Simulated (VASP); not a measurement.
# SnAs (Fm-3m) in VASP: further runs

Runs on SnAs. Level: PBEsol. Tasks: single point.

Everything below comes from runs of VASP 6.6.1. Logs are shortened: lines on timing, memory, paths and dates and some standing lists are left out, and cuts for length are marked.

## 1. The structure

It takes space group Fm-3m (No. 225, cubic). The conventional cell has a = 5.525 Å, b = 5.525 Å, c = 5.525 Å, α = 90.00°, β = 90.00°, γ = 90.00°. Around Sn (site symmetry m-3m) lie 6 As at 2.76 Å. As (site symmetry m-3m) is surrounded by 6 Sn at 2.76 Å.

## 2. Single point, PBEsol

Contents of INCAR:

```
SYSTEM = SnAs
ALGO = Normal
EDIFF = 1E-7
ENCUT = 520
GGA = PS
ISIF = 2
ISMEAR = -1
LASPH = .True.
LCHARG = .True.
LELF = .True.
LREAL = .False.
LVHAR = .True.
LWAVE = .False.
NBANDS = 16
NELM = 100
PREC = Accurate
SIGMA = 0.1
```

Contents of KPOINTS:

```
k-points
0
Gamma
  9 9 9
  0 0 0
```

Contents of POSCAR:

```
SnAs
1.0
    0.0000000000      2.7626385609      2.7626385609
    2.7626385609      0.0000000000      2.7626385609
    2.7626385609      2.7626385609      0.0000000000
Sn As
1 1
Direct
    0.0000000000      0.0000000000      0.0000000000
    0.5000000000      0.5000000000      0.5000000000
```

Potentials or basis: VASP PAW PBE potentials, release 64 (Sn_d, As).

On the command line:

```console
cat potpaw_PBE.64/Sn_d/POTCAR potpaw_PBE.64/As/POTCAR > POTCAR
mpirun -np 1 vasp_std > vasp.out
```

OUTCAR:

```text
SYSTEM = SnAs
   EDIFF = 1E-7
   ENCUT = 520
   GGA = PS
   ISIF = 2
   ISMEAR = -1
   LASPH = .True.
   LREAL = .False.
   NELM = 100
   PREC = Accurate

 ion  position               nearest neighbor table
   1  0.000  0.000  0.000-   2 2.76   2 2.76   2 2.76   2 2.76   2 2.76   2 2.76
   2  0.500  0.500  0.500-   1 2.76   1 2.76   1 2.76   1 2.76   1 2.76   1 2.76

  LATTYP: Found a face centered cubic cell.
 ALAT       =     5.5252771218

  Lattice vectors:

 A1 = (   0.0000000000,   2.7626385609,   2.7626385609)
 A2 = (   2.7626385609,   0.0000000000,   2.7626385609)
 A3 = (   2.7626385609,   2.7626385609,   0.0000000000)

Analysis of symmetry for initial positions (statically):
=====================================================================
 Subroutine PRICEL returns:
 Original cell was already a primitive cell.

 Routine SETGRP: Setting up the symmetry group for a
 face centered cubic supercell.

 Subroutine GETGRP returns: Found 48 space group operations
 (whereof 48 operations were pure point group operations)
 out of a pool of 48 trial point group operations.

The static configuration has the point symmetry O_h .

Analysis of symmetry for dynamics (positions and initial velocities):
=====================================================================
 Subroutine PRICEL returns:
 Original cell was already a primitive cell.

 Routine SETGRP: Setting up the symmetry group for a
 face centered cubic supercell.

 Subroutine GETGRP returns: Found 48 space group operations
 (whereof 48 operations were pure point group operations)
 out of a pool of 48 trial point group operations.

The dynamic configuration has the point symmetry O_h .

 Subroutine INISYM returns: Found 48 space group operations
 (whereof 48 operations are pure point group operations),
 and found     1 'primitive' translations

----------------------------------------------------------------------------------------

                                     Primitive cell

  volume of cell :      42.1699

  direct lattice vectors                    reciprocal lattice vectors
     0.000000000  2.762638561  2.762638561    -0.180986397  0.180986397  0.180986397
     2.762638561  0.000000000  2.762638561     0.180986397 -0.180986397  0.180986397
     2.762638561  2.762638561  0.000000000     0.180986397  0.180986397 -0.180986397

  length of vectors
     3.906960921  3.906960921  3.906960921     0.313477635  0.313477635  0.313477635

  position of ions in fractional coordinates (direct lattice)
     0.000000000  0.000000000  0.000000000
     0.500000000  0.500000000  0.500000000

  ion indices of the primitive-cell ions
   primitive index   ion index
                 1           1
                 2           2

----------------------------------------------------------------------------------------

 KPOINTS: k-points

Automatic generation of k-mesh.
 Grid dimensions read from file:
 generate k-points for:    9    9    9

 Generating k-lattice:

  Cartesian coordinates                     Fractional coordinates (reciprocal lattice)
    -0.020109600  0.020109600  0.020109600     0.111111111  0.000000000  0.000000000
     0.020109600 -0.020109600  0.020109600     0.000000000  0.111111111  0.000000000
     0.020109600  0.020109600 -0.020109600     0.000000000  0.000000000  0.111111111

  Length of vectors
     0.034830848  0.034830848  0.034830848

  Shift w.r.t. Gamma in fractional coordinates (k-lattice)
     0.000000000  0.000000000  0.000000000

 Subroutine IBZKPT returns following result:
 ===========================================

 Found     35 irreducible k-points:

 Following reciprocal coordinates:
            Coordinates               Weight
  0.000000  0.000000  0.000000      1.000000
  0.111111  0.000000  0.000000      8.000000
  0.222222  0.000000  0.000000      8.000000
  0.333333  0.000000  0.000000      8.000000
  0.444444  0.000000  0.000000      8.000000
  0.111111  0.111111  0.000000      6.000000
[... 16 lines left out ...]
 -0.333333  0.333333  0.000000     12.000000
  0.444444  0.444444  0.000000      6.000000
 [... further k-points ...]
   k-points           NKPTS =     35   k-points in BZ     NKDIM =     35   number of bands    NBANDS=     16
   number of dos      NEDOS =    301   number of ions     NIONS =      2
   total plane-waves  NPLWV =  27000
   dimension x,y,z NGX =    30 NGY =   30 NGZ =   30
   dimension x,y,z NGXF=    60 NGYF=   60 NGZF=   60
   ions per type =               1   1
   NGX,Y,Z   is equivalent  to a cutoff of  12.77, 12.77, 12.77 a.u.
   NGXF,Y,Z  is equivalent  to a cutoff of  25.53, 25.53, 25.53 a.u.
 SYSTEM =  SnAs
   PREC   = accura    normal or accurate (medium, high low for compatibility)
   ISTART =      0    job   : 0-new  1-cont  2-samecut
   ICHARG =      2    charge: 1-file 2-atom 10-const
   ISPIN  =      1    spin polarized calculation?
   LNONCOLLINEAR =      F non collinear calculations
   LSORBIT =      F    spin-orbit coupling
   LASPH  =      T    aspherical Exc in radial PAW
   ENCUT  =  520.0 eV  38.22 Ry    6.18 a.u.   7.26  7.26  7.26*2*pi/ulx,y,z
   NELM   =    100;   NELMIN=  2; NELMDL= -5     # of ELM steps
   EDIFF  = 0.1E-06   stopping-criterion for ELM
   LREAL  =      F    real-space projection
   EDIFFG = 0.1E-05   stopping-criterion for IOM
   NSW    =      0    number of steps for IOM
   IBRION =     -1    ionic relax: 0-MD 1-quasi-New 2-CG
   NFREE  =      0    steps in history (QN), initial steepest desc. (CG)
   ISIF   =      2    stress and relaxation
   ISYM   =      2    0-nonsym 1-usesym 2-fastsym
   POTIM  = 0.5000    time-step for ionic-motion
   TEBEG  =    0.0;   TEEND  =   0.0 temperature during run
   PSTRESS=    0.0 pullay stress
   NELECT =      19.0000    total number of electrons
   NUPDOWN=      -1.0000    fix difference up-down
   EMIN   =  10.00;   EMAX   =-10.00  energy-range for DOS
   EFERMI =   0.00;   METHOD = LEGACY
   ISMEAR =    -1;   SIGMA  =   0.10  broadening in eV -4-tet -1-fermi 0-gaus
   EFERMI_NEDOS =   21; number of points for ismear=-14 and -15
   IALGO  =     38    algorithm
   IMIX   =      4    mixing-type and parameters
     AMIX     =   0.40;   BMIX     =  1.00
     AMIX_MAG =   1.60;   BMIX_MAG =  1.00
  volume/ion in A,a.u.               =      21.08       142.29
  Fermi-wavevector in a.u.,A,eV,Ry     =   1.255043  2.371688 21.430987  1.575133
  Thomas-Fermi vector in A             =   2.388819
   LORBIT       =      0    0 simple, 1 ext, 2 COOP (PROOUT), +10 PAW based schemes
   GGA     = PS    functional components
   LHFCALC =     F    Hartree Fock is set to
   AEXX    =    0.0000 exact exchange contribution
   IVDW    =     0    specifies the selected vdW correction
   LEPSILON=     F    determine dielectric tensor
   LRPA    =     F    only Hartree local field effects (RPA)
 non-spin polarized calculation
  energy-cutoff  :      520.00
  volume of cell :       42.17
 maximum number of plane-waves:      1153
 NGX is ok and might be reduce to    30
   NGX = 15   NGY = 15   NGZ = 15

 number of electron      18.9999999 magnetization

 Free energy of the ion-electron system (eV)
  ---------------------------------------------------
  ext. energy  EPLUGINS =         0.00000000
  ---------------------------------------------------
  free energy    TOTEN  =        -9.40876650 eV

  energy without entropy =       -9.37902400  energy(sigma->0) =       -9.39389525

 E-fermi :   8.3716     XC(G=0): -10.9532

 val. band max:        8.3230780692   @ k =   0.1111   0.0000   0.0000
 cond. band min:       8.4370493084   @ k =   0.4444   0.2222   0.1111
 fundamental gap:      0.1139712392
 Fermi energy:         8.3716448429

 k-point     1 :       0.0000    0.0000    0.0000
  band No.  band energies     occupation
      1     -13.3056      2.00000
      2     -13.3056      2.00000
      3     -13.2884      2.00000
      4     -13.2884      2.00000
      5     -13.2884      2.00000
      6      -5.8285      2.00000
[... 8 lines left out ...]
     15      14.2239      0.00000
     16      14.2239      0.00000

 k-point     2 :       0.1111    0.0000    0.0000
  band No.  band energies     occupation
      1     -13.3078      2.00000
      2     -13.3078      2.00000
      3     -13.2879      2.00000
      4     -13.2851      2.00000
      5     -13.2851      2.00000
      6      -5.6623      2.00000
[... 8 lines left out ...]
     15      14.6364      0.00000
     16      14.6364      0.00000

 k-point     3 :       0.2222    0.0000    0.0000
  band No.  band energies     occupation
      1     -13.3147      2.00000
      2     -13.3147      2.00000
      3     -13.2869      2.00000
      4     -13.2752      2.00000
      5     -13.2752      2.00000
      6      -5.1721      2.00000
[... 8 lines left out ...]
     15      15.5891      0.00000
     16      15.5891      0.00000

 k-point     4 :       0.3333    0.0000    0.0000
  band No.  band energies     occupation
      1     -13.3232      2.00000
      2     -13.3232      2.00000
      3     -13.2860      2.00000
      4     -13.2632      2.00000
      5     -13.2632      2.00000
      6      -4.4007      2.00000
[... 8 lines left out ...]
     15      17.0626      0.00000
     16      17.0626      0.00000
[... 324 lines left out ...]
 k-point    22 :      -0.4444    0.3333    0.0000
  band No.  band energies     occupation
      1     -13.3690      2.00000
      2     -13.2987      2.00000
      3     -13.2941      2.00000
      4     -13.2507      2.00000
      5     -13.2442      2.00000
      6      -2.6707      2.00000
[... 8 lines left out ...]
     15      19.4478      0.00000
     16      19.9355      0.00000

 k-point    23 :      -0.3333    0.3333    0.0000
  band No.  band energies     occupation
      1     -13.3554      2.00000
      2     -13.3093      2.00000
      3     -13.2801      2.00000
      4     -13.2609      2.00000
      5     -13.2499      2.00000
      6      -2.6993      2.00000
[... 8 lines left out ...]
     15      17.8567      0.00000
     16      19.0036      0.00000

 k-point    24 :       0.4444    0.4444    0.0000
  band No.  band energies     occupation
      1     -13.3858      2.00000
      2     -13.3088      2.00000
      3     -13.2849      2.00000
      4     -13.2397      2.00000
      5     -13.2397      2.00000
      6      -2.8371      2.00000
[... 8 lines left out ...]
     15      20.2061      0.00000
     16      22.5663      0.00000

 [... further k-points ...]
[... 5 lines left out ...]
  --------------------------------------------------------------------------------------
  -------------------------------------------------------------------------------------
  Total        2.5199348      2.5199348      2.5199348     -0.0000000      0.0000000      0.0000000
  in kB       95.7409393     95.7409393     95.7409393     -0.0000000      0.0000000      0.0000000
  external PRESSURE =      95.7409393 kB  Pullay stress =       0.0000000 kB

 VOLUME and BASIS-vectors are now :
 -----------------------------------------------------------------------------
  energy-cutoff  :      520.00
  volume of cell :       42.17
      direct lattice vectors                 reciprocal lattice vectors
     0.000000000  2.762638561  2.762638561    -0.180986397  0.180986397  0.180986397
     2.762638561  0.000000000  2.762638561     0.180986397 -0.180986397  0.180986397
     2.762638561  2.762638561  0.000000000     0.180986397  0.180986397 -0.180986397

 POSITION                                       TOTAL-FORCE (eV/Angst)
 -----------------------------------------------------------------------------------
      0.00000      0.00000      0.00000         0.000000      0.000000      0.000000
      2.76264      2.76264      2.76264        -0.000000     -0.000000     -0.000000
 -----------------------------------------------------------------------------------
    total drift:                               -0.000000      0.000000      0.000000

  FREE ENERGIE OF THE ION-ELECTRON SYSTEM (eV)
  ---------------------------------------------------
  free  energy   TOTEN  =        -9.4087664973 eV

  energy  without entropy=       -9.3790240023  energy(sigma->0) =       -9.39389525
```

Wall time 21 s (1 thread of Intel Xeon Platinum 8375C at 2.90GHz (Ice Lake), shared host); peak memory 0.18 GiB.

Results:

```
Free energy            : -9.4088 eV
Pressure               : 9.6 GPa
Band gap on the k mesh : none (metal or under the smearing width)
```

Caveat: the PAW data sets were made with another functional, which shifts forces and pressure a little.

## 3. Single point, PBEsol

This run uses another cell than the first one, of 22.00 Å³/atom, 1.043 times its volume.

Contents of INCAR:

```
  PREC = Accurate
  ENCUT = 520
  EDIFF = 1E-6
  ISMEAR = -1
  SIGMA = 0.1
  LREAL = False
  LASPH = True
  NELM = 80
  ALGO = Normal
  ISIF = 2
  LWAVE = False
  LCHARG = False
  GGA = PS
  NBANDS = 16
```

Contents of KPOINTS:

```
Automatic mesh
0
Gamma
  9 9 9
```

Contents of POSCAR:

```
SnAs
1.0
    0.0000000000      2.8021101589      2.8021101589
    2.8021101589      0.0000000000      2.8021101589
    2.8021101589      2.8021101589      0.0000000000
Sn As
1 1
Direct
    0.0000000000      0.0000000000      0.0000000000
    0.5000000000      0.5000000000      0.5000000000
```

Potentials or basis: VASP PAW PBE potentials, release 64 (Sn_d, As).

On the command line:

```console
cat potpaw_PBE.64/Sn_d/POTCAR potpaw_PBE.64/As/POTCAR > POTCAR
mpirun -np 1 vasp_std > vasp.out
```

OUTCAR:

```text
PREC = Accurate
   ENCUT = 520
   EDIFF = 1E-6
   ISMEAR = -1
   LREAL = False
   LASPH = True
   NELM = 80
   ISIF = 2
   GGA = PS

 ion  position               nearest neighbor table
   1  0.000  0.000  0.000-   2 2.80   2 2.80   2 2.80   2 2.80   2 2.80   2 2.80
   2  0.500  0.500  0.500-   1 2.80   1 2.80   1 2.80   1 2.80   1 2.80   1 2.80

  LATTYP: Found a face centered cubic cell.
 ALAT       =     5.6042203178

  Lattice vectors:

 A1 = (   0.0000000000,   2.8021101589,   2.8021101589)
 A2 = (   2.8021101589,   0.0000000000,   2.8021101589)
 A3 = (   2.8021101589,   2.8021101589,   0.0000000000)

Analysis of symmetry for initial positions (statically):
=====================================================================
 Subroutine PRICEL returns:
 Original cell was already a primitive cell.

 Routine SETGRP: Setting up the symmetry group for a
 face centered cubic supercell.

 Subroutine GETGRP returns: Found 48 space group operations
 (whereof 48 operations were pure point group operations)
 out of a pool of 48 trial point group operations.

The static configuration has the point symmetry O_h .

Analysis of symmetry for dynamics (positions and initial velocities):
=====================================================================
 Subroutine PRICEL returns:
 Original cell was already a primitive cell.

 Routine SETGRP: Setting up the symmetry group for a
 face centered cubic supercell.

 Subroutine GETGRP returns: Found 48 space group operations
 (whereof 48 operations were pure point group operations)
 out of a pool of 48 trial point group operations.

The dynamic configuration has the point symmetry O_h .

 Subroutine INISYM returns: Found 48 space group operations
 (whereof 48 operations are pure point group operations),
 and found     1 'primitive' translations

----------------------------------------------------------------------------------------

                                     Primitive cell

[... 104 lines left out ...]
   EFERMI =   0.00;   METHOD = LEGACY
   ISMEAR =    -1;   SIGMA  =   0.10  broadening in eV -4-tet -1-fermi 0-gaus
   EFERMI_NEDOS =   21; number of points for ismear=-14 and -15
   IALGO  =     38    algorithm
   IMIX   =      4    mixing-type and parameters
     AMIX     =   0.40;   BMIX     =  1.00
     AMIX_MAG =   1.60;   BMIX_MAG =  1.00
  volume/ion in A,a.u.               =      22.00       148.47
  Fermi-wavevector in a.u.,A,eV,Ry     =   1.237364  2.338279 20.831469  1.531070
  Thomas-Fermi vector in A             =   2.371934
   LORBIT       =      0    0 simple, 1 ext, 2 COOP (PROOUT), +10 PAW based schemes
   GGA     = PS    functional components
   LHFCALC =     F    Hartree Fock is set to
   AEXX    =    0.0000 exact exchange contribution
   IVDW    =     0    specifies the selected vdW correction
   LEPSILON=     F    determine dielectric tensor
   LRPA    =     F    only Hartree local field effects (RPA)
 non-spin polarized calculation
  energy-cutoff  :      520.00
  volume of cell :       44.00
 maximum number of plane-waves:      1243
 NGX is ok and might be reduce to    30
   NGX = 15   NGY = 15   NGZ = 15

 number of electron      19.0000010 magnetization

 Free energy of the ion-electron system (eV)
  ---------------------------------------------------
  ext. energy  EPLUGINS =         0.00000000
  ---------------------------------------------------
  free energy    TOTEN  =        -9.49252499 eV

  energy without entropy =       -9.46282099  energy(sigma->0) =       -9.47767299

 E-fermi :   7.7816     XC(G=0): -10.7541

 val. band max:        7.7075802278   @ k =   0.4444   0.1111   0.0000
 cond. band min:       7.8433910670   @ k =   0.4444   0.2222   0.1111
 fundamental gap:      0.1358108392
 Fermi energy:         7.7816103920

 k-point     1 :       0.0000    0.0000    0.0000
  band No.  band energies     occupation
      1     -13.8141      2.00000
      2     -13.8141      2.00000
      3     -13.7995      2.00000
      4     -13.7995      2.00000
      5     -13.7995      2.00000
      6      -6.0106      2.00000
[... 433 lines left out ...]
      3     -13.7964      2.00000
      4     -13.7581      2.00000
      5     -13.7581      2.00000
      6      -3.2224      2.00000
[... 8 lines left out ...]
     15      19.4350      0.00000
     16      21.6255      0.00000

 [... further k-points ...]
[... 5 lines left out ...]
  --------------------------------------------------------------------------------------
  -------------------------------------------------------------------------------------
  Total        1.4005060      1.4005060      1.4005060      0.0000000      0.0000000      0.0000000
  in kB       50.9929266     50.9929266     50.9929266      0.0000000      0.0000000      0.0000000
  external PRESSURE =      50.9929266 kB  Pullay stress =       0.0000000 kB

 VOLUME and BASIS-vectors are now :
 -----------------------------------------------------------------------------
  energy-cutoff  :      520.00
  volume of cell :       44.00
      direct lattice vectors                 reciprocal lattice vectors
     0.000000000  2.802110159  2.802110159    -0.178436953  0.178436953  0.178436953
     2.802110159  0.000000000  2.802110159     0.178436953 -0.178436953  0.178436953
     2.802110159  2.802110159  0.000000000     0.178436953  0.178436953 -0.178436953

 POSITION                                       TOTAL-FORCE (eV/Angst)
 -----------------------------------------------------------------------------------
      0.00000      0.00000      0.00000         0.000000     -0.000000      0.000000
      2.80211      2.80211      2.80211        -0.000000      0.000000     -0.000000
 -----------------------------------------------------------------------------------
    total drift:                               -0.000000      0.000000      0.000000

  FREE ENERGIE OF THE ION-ELECTRON SYSTEM (eV)
  ---------------------------------------------------
  free  energy   TOTEN  =        -9.4925249858 eV

  energy  without entropy=       -9.4628209936  energy(sigma->0) =       -9.47767299
```

Wall time 19 s (1 thread of Intel Xeon Platinum 8375C at 2.90GHz (Ice Lake), shared host); peak memory 0.18 GiB.

Results:

```
Free energy            : -9.4925 eV
Pressure               : 5.1 GPa
Band gap on the k mesh : none (metal or under the smearing width)
```

Caveat: the PAW data sets were made with another functional, which shifts forces and pressure a little.
